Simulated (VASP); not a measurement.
# Nb2Pd (Fmmm) in VASP: notebook, part 2 of 2

VASP 6.6.1.

### 3 Single point, PBEsol (17.68 Å³/atom)

This run uses another cell than the first one, of 17.68 Å³/atom.

INCAR

```
PREC = Accurate
ENCUT = 520
EDIFF = 1E-7
ISMEAR = -1
SIGMA = 0.05
LREAL = False
LASPH = True
NELM = 80
ALGO = Fast
ISIF = 2
LWAVE = False
LCHARG = True
GGA = PS
LELF = True
LVHAR = True
NBANDS = 25
```

KPOINTS

```
Automatic mesh
0
Gamma
  10 10 10
```

POSCAR

```
Nb2Pd
1.0
    0.0000000000      2.1736185325      6.6239585584
    1.8420662464      0.0000000000      6.6239585584
    1.8420662464      2.1736185325      0.0000000000
Pd Nb
1 2
Direct
    0.0000000000      0.0000000000      0.0000000000
    0.6623265800      0.6623265800      0.3376734200
    0.3376734200      0.3376734200      0.6623265800
```

Potentials or basis: VASP PAW PBE potentials, release 64 (Pd, Nb_sv).

Run with:

```console
$ cat potpaw_PBE.64/Pd/POTCAR potpaw_PBE.64/Nb_sv/POTCAR > POTCAR
$ mpirun -np 1 vasp_std > vasp.out
```

OUTCAR:

```text
PREC = Accurate
   ENCUT = 520
   EDIFF = 1E-7
   ISMEAR = -1
   LREAL = False
   LASPH = True
   NELM = 80
   ISIF = 2
   GGA = PS

 ion  position               nearest neighbor table
   1  0.000  0.000  0.000-   2 2.83   2 2.83   3 2.83   3 2.83   3 3.06   2 3.06   2 3.06   3 3.06

   2  0.662  0.662  0.338-   1 2.83   1 2.83   3 2.96   3 2.96   1 3.06   1 3.06
   3  0.338  0.338  0.662-   1 2.83   1 2.83   2 2.96   2 2.96   1 3.06   1 3.06

  LATTYP: Found a face centered orthorhombic cell.
 ALAT       =     3.6841324928
 B/A-ratio  =     1.1799893390
 C/A-ratio  =     3.5959393813

  Lattice vectors:

 A1 = (   0.0000000000,   2.1736185325,   6.6239585584)
 A2 = (   1.8420662464,   0.0000000000,   6.6239585584)
 A3 = (   1.8420662464,   2.1736185325,   0.0000000000)

Analysis of symmetry for initial positions (statically):
=====================================================================
 Subroutine PRICEL returns:
 Original cell was already a primitive cell.

 Routine SETGRP: Setting up the symmetry group for a
 face centered orthorhombic supercell.

[... 166 lines left out ...]

  energy without entropy =      -28.43748755  energy(sigma->0) =      -28.44594100

 E-fermi :  10.3242     XC(G=0): -12.6109

 val. band max:       10.3151336564   @ k =  -0.4000   0.4000   0.1000
 cond. band min:      10.3246015297   @ k =  -0.1000   0.1000   0.2000
 fundamental gap:      0.0094678733
 Fermi energy:        10.3241579814

 k-point     1 :       0.0000    0.0000    0.0000
  band No.  band energies     occupation
      1     -44.3516      2.00000
      2     -44.2534      2.00000
      3     -20.6906      2.00000
      4     -20.1415      2.00000
      5     -20.0020      2.00000
      6     -19.8242      2.00000
[... 661 lines left out ...]
     24      14.1810      0.00000
     25      14.3885      0.00000

 [... further k-points ...]

------------------------ aborting loop because EDIFF is reached ----------------------------------------

  FORCE on cell =-STRESS in cart. coord.  units (eV):
  Direction    XX          YY          ZZ          XY          YZ          ZX
  --------------------------------------------------------------------------------------
  -------------------------------------------------------------------------------------
  Total       -4.3380468     -4.3974762     -4.4009040      0.0000000      0.0000000      0.0000000
  in kB     -131.0293671   -132.8244140   -132.9279483      0.0000000      0.0000000      0.0000000
  external PRESSURE =    -132.2605765 kB  Pullay stress =       0.0000000 kB

 VOLUME and BASIS-vectors are now :
 -----------------------------------------------------------------------------
  energy-cutoff  :      520.00
  volume of cell :       53.04
      direct lattice vectors                 reciprocal lattice vectors
     0.000000000  2.173618532  6.623958558    -0.271434321  0.230031163  0.075483564
     1.842066246  0.000000000  6.623958558     0.271434321 -0.230031163  0.075483564
     1.842066246  2.173618532  0.000000000     0.271434321  0.230031163 -0.075483564

 POSITION                                       TOTAL-FORCE (eV/Angst)
 -----------------------------------------------------------------------------------
      0.00000      0.00000      0.00000         0.000000      0.000000     -0.000000
      1.84207      2.17362      8.77445         0.000000     -0.000000      0.013938
      1.84207      2.17362      4.47347         0.000000     -0.000000     -0.013938
 -----------------------------------------------------------------------------------
    total drift:                               -0.000000     -0.000000      0.000000

  FREE ENERGIE OF THE ION-ELECTRON SYSTEM (eV)
  ---------------------------------------------------
  free  energy   TOTEN  =       -28.4543944598 eV

  energy  without entropy=      -28.4374875485  energy(sigma->0) =      -28.44594100
```

stdout:

```text
POSCAR found type information on POSCAR PdNb
 POSCAR found :  2 types and       3 ions
 scaLAPACK will be used
 -----------------------------------------------------------------------------
[... 62 lines left out ...]
 num prob  num prob  num prob  num prob  num prob  num prob  num prob  num prob WARNING in EDDRMM: call to ZHEGV failed, returncode =   8  4     10
 num prob  num prob  num prob  num prob  num prob  num prob WARNING in EDDRMM: call to ZHEGV failed, returncode =   6  3     17
 num prob  num prob WARNING in EDDRMM: call to ZHEGV failed, returncode =   8  4     14
WARNING in EDDRMM: call to ZHEGV failed, returncode =   8  4     17
 num prob  num prob  num prob  num prob  num prob  num prob  num prob  num prob  num prob  num prob  num prob  num prob  num prob  num prob  nu
```

It took 33 min on 1 thread of Intel Xeon Platinum 8488C (Sapphire Rapids), shared host; peak memory 0.41 GiB.

What came out:

```yaml
Free_energy: -28.4544 eV
Pressure: -13.2 GPa
Largest_force: 0.014 eV/Å
Band_gap_on_the_k_mesh: zero (bands 18 and 19 overlap by 1.72 eV)
```

Forces in eV/Å, atoms in the order of the input:
```
Pd   0.000  0.000  0.000
Nb   0.000  0.000  0.014
Nb   0.000  0.000 -0.014
```

Levels at points of the mesh, in eV from the Fermi level:
```csv
k point,band 14,band 15,band 16,band 17,band 18,band 19,band 20,band 21,band 22,band 23
"(0.00, 0.00, 0.00)",-2.35,-2.01,-1.55,-1.19,-1.03,0.47,0.84,1.94,2.48,3.50
"(0.50, 0.00, 0.00)",-2.23,-1.54,-1.33,-0.75,-0.68,1.23,1.31,1.96,2.20,3.40
"(0.50, 0.50, 0.00)",-2.06,-2.01,-1.73,-1.31,-1.19,0.37,1.19,2.25,2.27,3.67
"(0.50, 0.00, 0.50)",-2.76,-0.87,-0.52,-0.22,0.91,2.46,2.48,2.74,3.00,5.93
"(0.00, 0.50, 0.50)",-1.71,-1.28,-1.00,-0.66,-0.52,2.35,3.15,3.41,5.56,5.94
```

Caveat: the cell stands under tension; the PAW data sets were made with another functional, which shifts forces and pressure a little.

### 4 Single point, PBEsol (18.02 Å³/atom)

This run uses another cell than the first one, of 18.02 Å³/atom.

INCAR

```
SYSTEM = Nb2Pd
ALGO = Fast
EDIFF = 1E-6
ENCUT = 520
GGA = PS
ISIF = 2
ISMEAR = -1
LASPH = .True.
LCHARG = .False.
LREAL = .False.
LWAVE = .False.
NBANDS = 25
NELM = 100
PREC = Accurate
SIGMA = 0.05
```

KPOINTS

```
k-points
0
Gamma
  10 10 10
  0 0 0
```

POSCAR

```
Nb2Pd
1.0
    0.0000000000      2.1874636098      6.6661505147
    1.8537994687      0.0000000000      6.6661505147
    1.8537994687      2.1874636098      0.0000000000
Pd Nb
1 2
Direct
    0.0000000000      0.0000000000      0.0000000000
    0.6623265800      0.6623265800      0.3376734200
    0.3376734200      0.3376734200      0.6623265800
```

Run with:

```console
$ cat potpaw_PBE.64/Pd/POTCAR potpaw_PBE.64/Nb_sv/POTCAR > POTCAR
$ mpirun -np 1 vasp_std > vasp.out
```

It took 19 min on 1 thread of Intel Xeon Platinum 8488C (Sapphire Rapids), shared host; peak memory 0.41 GiB.

It converged, with:

| Property | Result |
| --- | --- |
| Free energy | -28.3625 eV |
| Pressure | -15.8 GPa |
| Largest force | 0.038 eV/Å |
| Band gap on the k mesh | zero (bands 18 and 19 overlap by 1.69 eV) |

Forces in eV/Å, atoms in the order of the input:
```
Pd   0.000  0.000  0.000
Nb   0.000  0.000  0.038
Nb   0.000  0.000 -0.038
```

Stress tensor (GPa, compression positive):
```
-15.64   0.00   0.00
  0.00 -15.80   0.00
  0.00   0.00 -15.95
```

Levels at points of the mesh, in eV from the Fermi level:
| k point | band 15 | band 16 | band 17 | band 18 | band 19 | band 20 | band 21 | band 22 |
| --- | --- | --- | --- | --- | --- | --- | --- | --- |
| (0.00, 0.00, 0.00) | -1.97 | -1.53 | -1.20 | -1.00 | 0.46 | 0.82 | 1.90 | 2.43 |
| (0.50, 0.00, 0.00) | -1.52 | -1.29 | -0.72 | -0.67 | 1.18 | 1.27 | 1.92 | 2.15 |
| (0.50, 0.50, 0.00) | -1.97 | -1.70 | -1.27 | -1.17 | 0.37 | 1.17 | 2.20 | 2.21 |
| (0.50, 0.00, 0.50) | -0.86 | -0.53 | -0.22 | 0.91 | 2.41 | 2.42 | 2.68 | 2.92 |
| (0.00, 0.50, 0.50) | -1.26 | -0.98 | -0.63 | -0.53 | 2.30 | 3.08 | 3.32 | 5.46 |

Caveat: the cell stands under tension; the PAW data sets were made with another functional, which shifts forces and pressure a little.

### 5 Summary

```csv
cell,further INCAR settings,gap on the mesh (eV),pressure (GPa),largest force (eV/Å)
"a = 6.926, b = 6.831, c = 2.831 Å, angles 80.0, 76.2, 23.7°, 3 atoms",ALGO = Fast; EDIFF = 1e-07; NBANDS = 25,none,-10.3,-
"a = 6.971, b = 6.875, c = 2.849 Å, angles 80.0, 76.2, 23.7°, 3 atoms",ALGO = Fast; EDIFF = 1e-07; NBANDS = 25,none,-13.2,0.01
"a = 7.016, b = 6.919, c = 2.867 Å, angles 80.0, 76.2, 23.7°, 3 atoms",ALGO = Fast; EDIFF = 1e-06; NBANDS = 25,none,-15.8,0.04
```

Alike in all rows: task single point; level PBEsol; potentials or basis VASP PAW PBE potentials, release 64 (Pd, Nb_sv); no spin polarisation; k mesh 10 × 10 × 10; cutoff (eV) 520; smearing fermi-dirac 0.05 eV.

Caveats: the cell stands under tension; the PAW data sets were made with another functional, which shifts forces and pressure a little.

Absolute energies hang on the potentials; compare differences alone.
